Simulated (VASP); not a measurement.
# ScZn (Pm-3m) in VASP: a series of runs, part 3 of 3

VASP 6.6.1. The steps go on from the part before.

## Step 5: Relaxation of the atoms, r2SCAN

This run uses another cell than the first one, of 18.51 Å³/atom, 0.943 times its volume.

POSCAR

```
ScZn
1.0
    3.3326951500      0.0000000000      0.0000000000
    0.0000000000      3.3326951500      0.0000000000
    0.0000000000      0.0000000000      3.3326951500
Sc Zn
1 1
Direct
    0.0000000000      0.0000000000      0.0000000000
    0.5000000000      0.5000000000      0.5000000000
```

INCAR.step1

```
  ALGO = Normal
  EDIFF = 1E-4
  ENCUT = 520
  GGA = PE
  ISMEAR = -1
  LASPH = T
  LCHARG = F
  LREAL = F
  LWAVE = T
  NELM = 80
  PREC = Accurate
  SIGMA = 0.1
```

INCAR.step2

```
  ALGO = Normal
  EDIFF = 1E-7
  EDIFFG = -0.01
  ENCUT = 520
  IBRION = 2
  ISIF = 2
  ISMEAR = -1
  ISTART = 1
  LASPH = T
  LCHARG = F
  LMIXTAU = T
  LREAL = F
  LWAVE = F
  METAGGA = R2SCAN
  NELM = 80
  NSW = 50
  PREC = Accurate
  SIGMA = 0.1
```

KPOINTS

```
k-points
0
Gamma
  10 10 10
```

Potentials or basis: VASP PAW PBE potentials, release 64 (Sc_sv, Zn).

Command:

```
$ cat potpaw_PBE.64/Sc_sv/POTCAR potpaw_PBE.64/Zn/POTCAR > POTCAR
$ cp INCAR.step1 INCAR
$ mpirun -np 1 vasp_std > vasp.out
$ cp INCAR.step2 INCAR
$ mpirun -np 1 vasp_std > vasp.out
```

OUTCAR:

```text
EDIFF = 1E-7
   EDIFFG = -0.01
   ENCUT = 520
   IBRION = 2
   ISIF = 2
   ISMEAR = -1
   ISTART = 1
   LASPH = T
   LREAL = F
   METAGGA = R2SCAN
   NELM = 80
   NSW = 50
   PREC = Accurate

 ion  position               nearest neighbor table
   1  0.000  0.000  0.000-   2 2.89   2 2.89   2 2.89   2 2.89   2 2.89   2 2.89   2 2.89   2 2.89

   2  0.500  0.500  0.500-   1 2.89   1 2.89   1 2.89   1 2.89   1 2.89   1 2.89   1 2.89   1 2.89

  LATTYP: Found a simple cubic cell.
 ALAT       =     3.3326951500

  Lattice vectors:

 A1 = (   3.3326951500,   0.0000000000,   0.0000000000)
 A2 = (   0.0000000000,   3.3326951500,   0.0000000000)
 A3 = (   0.0000000000,   0.0000000000,   3.3326951500)

Analysis of symmetry for initial positions (statically):
=====================================================================
 Subroutine PRICEL returns:
 Original cell was already a primitive cell.

 Routine SETGRP: Setting up the symmetry group for a
 simple cubic supercell.

 Subroutine GETGRP returns: Found 48 space group operations
 (whereof 48 operations were pure point group operations)
 out of a pool of 48 trial point group operations.

The static configuration has the point symmetry O_h .

Analysis of symmetry for dynamics (positions and initial velocities):
=====================================================================
 Subroutine PRICEL returns:
 Original cell was already a primitive cell.

 Routine SETGRP: Setting up the symmetry group for a
 simple cubic supercell.

 Subroutine GETGRP returns: Found 48 space group operations
 (whereof 48 operations were pure point group operations)
 out of a pool of 48 trial point group operations.

The dynamic configuration has the point symmetry O_h .

 Subroutine INISYM returns: Found 48 space group operations
 (whereof 48 operations are pure point group operations),
 and found     1 'primitive' translations

----------------------------------------------------------------------------------------

[... 118 lines left out ...]
   LHFCALC =     F    Hartree Fock is set to
   AEXX    =    0.0000 exact exchange contribution
   IVDW    =     0    specifies the selected vdW correction
   LEPSILON=     F    determine dielectric tensor
   LRPA    =     F    only Hartree local field effects (RPA)
 conjugate gradient relaxation of ions
 non-spin polarized calculation
  energy-cutoff  :      520.00
  volume of cell :       37.02
 maximum number of plane-waves:      1021
 NGX is ok and might be reduce to    28
   NGX = 13   NGY = 13   NGZ = 13

 number of electron      22.9999995 magnetization

 Free energy of the ion-electron system (eV)
  ---------------------------------------------------
  ext. energy  EPLUGINS =         0.00000000
  ---------------------------------------------------
  free energy    TOTEN  =       -21.12845393 eV

  energy without entropy =      -21.07773200  energy(sigma->0) =      -21.10309296

 E-fermi :   3.7712     XC(G=0): -11.7770

 val. band max:        3.7547607071   @ k =   0.2000   0.2000   0.1000
 cond. band min:       3.8311055423   @ k =   0.3000   0.2000   0.2000
 fundamental gap:      0.0763448352
 Fermi energy:         3.7712078333

 k-point     1 :       0.0000    0.0000    0.0000
  band No.  band energies     occupation
      1     -48.0410      2.00000
      2     -25.6128      2.00000
      3     -25.6128      2.00000
      4     -25.6128      2.00000
      5      -4.3993      2.00000
      6      -3.7568      2.00000
      7      -3.7568      2.00000
      8      -3.4159      2.00000
      9      -3.4159      2.00000
     10      -3.4159      2.00000
     11       3.9473      0.29324
     12       3.9473      0.29324
     13       6.9477      0.00000
     14       6.9477      0.00000
[... 401 lines left out ...]
      2     -25.7352      2.00000
      3     -25.6188      2.00000
      4     -25.6172      2.00000
      5      -3.6617      2.00000
      6      -3.6187      2.00000
      7      -3.5120      2.00000
      8      -3.4800      2.00000
      9      -3.4219      2.00000
     10      -2.6557      2.00000
     11       2.5334      1.99999
     12       4.1608      0.03986
     13       5.3813      0.00000
     14       5.4588      0.00000
     15       6.6801      0.00000

 [... further k-points ...]
[... 5 lines left out ...]
  --------------------------------------------------------------------------------------
  -------------------------------------------------------------------------------------
  Total        0.0553571      0.0553571      0.0553571      0.0000000     -0.0000000      0.0000000
  in kB        2.3960568      2.3960568      2.3960568      0.0000000     -0.0000000      0.0000000
  external PRESSURE =       2.3960568 kB  Pullay stress =       0.0000000 kB

 VOLUME and BASIS-vectors are now :
 -----------------------------------------------------------------------------
  energy-cutoff  :      520.00
  volume of cell :       37.02
      direct lattice vectors                 reciprocal lattice vectors
     3.332695150  0.000000000  0.000000000     0.300057447  0.000000000  0.000000000
     0.000000000  3.332695150  0.000000000     0.000000000  0.300057447  0.000000000
     0.000000000  0.000000000  3.332695150     0.000000000  0.000000000  0.300057447

 POSITION                                       TOTAL-FORCE (eV/Angst)
 -----------------------------------------------------------------------------------
      0.00000      0.00000      0.00000         0.000000      0.000000      0.000000
      1.66635      1.66635      1.66635         0.000000      0.000000      0.000000
 -----------------------------------------------------------------------------------
    total drift:                                0.000000      0.000000      0.000000

  FREE ENERGIE OF THE ION-ELECTRON SYSTEM (eV)
  ---------------------------------------------------
  free  energy   TOTEN  =       -21.1284539277 eV

  energy  without entropy=      -21.0777320007  energy(sigma->0) =      -21.10309296

 reached required accuracy - stopping structural energy minimisation
```

OUTCAR.step1:

```text
EDIFF = 1E-4
   ENCUT = 520
   GGA = PE
   ISMEAR = -1
   LASPH = T
   LREAL = F
[... 652 lines left out ...]
 -----------------------------------------------------------------------------------
      0.00000      0.00000      0.00000         0.000000      0.000000      0.000000
      1.66635      1.66635      1.66635         0.000000      0.000000      0.000000
 -----------------------------------------------------------------------------------
    total drift:                                0.000000      0.000000      0.000000

  FREE ENERGIE OF THE ION-ELECTRON SYSTEM (eV)
  ---------------------------------------------------
  free  energy   TOTEN  =        -8.1425618407 eV

  energy  without entropy=       -8.0816210275  energy(sigma->0) =       -8.11209143
```

It took 2.8 min on 1 thread of Oxide Virtual Turin-like, shared host; peak memory 0.15 GiB.

Results:

```
Free energy             : -21.1285 eV
Pressure after relaxing : 0.2 GPa
```

Final structure:
```xyz
2
Lattice="3.3327 0.0000 0.0000 0.0000 3.3327 0.0000 0.0000 0.0000 3.3327" Properties=species:S:1:pos:R:3 pbc="T T T"
Sc    0.0000    0.0000    0.0000
Zn    1.6663    1.6663    1.6663
```

Caveat: the relaxation stopped at its first step, so nothing moved; the PAW data sets were made with another functional, which shifts forces and pressure a little.

## Step 6: Relaxation of the atoms, r2SCAN

This run uses another cell than the first one, of 18.88 Å³/atom, 0.962 times its volume.

POSCAR

```
ScZn
1.0
    3.3547666300      0.0000000000      0.0000000000
    0.0000000000      3.3547666300      0.0000000000
    0.0000000000      0.0000000000      3.3547666300
Sc Zn
1 1
Direct
    0.0000000000      0.0000000000      0.0000000000
    0.5000000000      0.5000000000      0.5000000000
```

INCAR.step1

```
  PREC = Accurate
  ENCUT = 520
  ISMEAR = -1
  SIGMA = 0.1
  LREAL = False
  LASPH = True
  NELM = 100
  GGA = PE
  ALGO = Normal
  EDIFF = 1E-4
  LWAVE = True
  LCHARG = False
```

INCAR.step2

```
  PREC = Accurate
  ENCUT = 520
  EDIFF = 1E-7
  ISMEAR = -1
  SIGMA = 0.1
  LREAL = False
  LASPH = True
  NELM = 100
  ALGO = Normal
  ISIF = 2
  LWAVE = False
  LCHARG = False
  METAGGA = R2SCAN
  LMIXTAU = True
  IBRION = 2
  NSW = 50
  EDIFFG = -0.01
  ISTART = 1
```

KPOINTS

```
regular mesh
0
Gamma
  10 10 10
```

Potentials or basis: VASP PAW PBE potentials, release 64 (Sc_sv, Zn).

Command:

```
$ cat potpaw_PBE.64/Sc_sv/POTCAR potpaw_PBE.64/Zn/POTCAR > POTCAR
$ cp INCAR.step1 INCAR
$ mpirun -np 1 vasp_std > vasp.out
$ cp INCAR.step2 INCAR
$ mpirun -np 1 vasp_std > vasp.out
```

It took 3 min on 1 thread of Oxide Virtual Turin-like, shared host; peak memory 0.15 GiB.

The run converged. Its results:

| Item | Value |
| --- | --- |
| Free energy | -21.1258 eV |
| Pressure after relaxing | -1.4 GPa |

Final structure:
```xyz
2
Lattice="3.3548 0.0000 0.0000 0.0000 3.3548 0.0000 0.0000 0.0000 3.3548" Properties=species:S:1:pos:R:3 pbc="T T T"
Sc    0.0000    0.0000    0.0000
Zn    1.6774    1.6774    1.6774
```

Levels at points of the mesh, in eV from the Fermi level:
```csv
k point,band 8,band 9,band 10,band 11,band 12,band 13,band 14,band 15
"(0.00, 0.00, 0.00)",-7.16,-7.16,-7.16,0.18,0.18,3.10,3.10,3.10
"(0.50, 0.00, 0.00)",-7.23,-7.13,-4.74,-3.85,0.52,1.34,1.34,3.14
"(0.50, 0.50, 0.00)",-7.28,-7.00,-3.73,-0.81,-0.81,0.34,2.26,2.26
"(0.50, 0.50, 0.50)",-7.00,-7.00,-1.80,-1.80,-1.80,0.89,3.90,3.90
```

Caveat: the relaxation stopped at its first step, so nothing moved; the PAW data sets were made with another functional, which shifts forces and pressure a little.

## Step 7: The runs side by side

```csv
task,cell,k mesh,cutoff (eV),gap on the mesh (eV),pressure (GPa)
single point,"a = 3.398 Å, 2 atoms",10 × 10 × 10,520,none,-4.1
relaxation of cell and atoms,"relaxed from a = 3.350 Å, 2 atoms",9 × 9 × 9,600,none,0.0
relaxation of the atoms,"atoms relaxed from a = 3.265 Å, 2 atoms",10 × 10 × 10,520,none,6.2
relaxation of the atoms,"atoms relaxed from a = 3.333 Å, 2 atoms",10 × 10 × 10,520,none,0.2
relaxation of the atoms,"atoms relaxed from a = 3.355 Å, 2 atoms",10 × 10 × 10,520,none,-1.4
```

Alike in all rows: level r2SCAN; potentials or basis VASP PAW PBE potentials, release 64 (Sc_sv, Zn); no spin polarisation; smearing fermi-dirac 0.1 eV.

Caveats: the PAW data sets were made with another functional, which shifts forces and pressure a little; the relaxation stopped at its first step, so nothing moved (some runs).

Absolute energies hang on the potentials; compare differences alone.
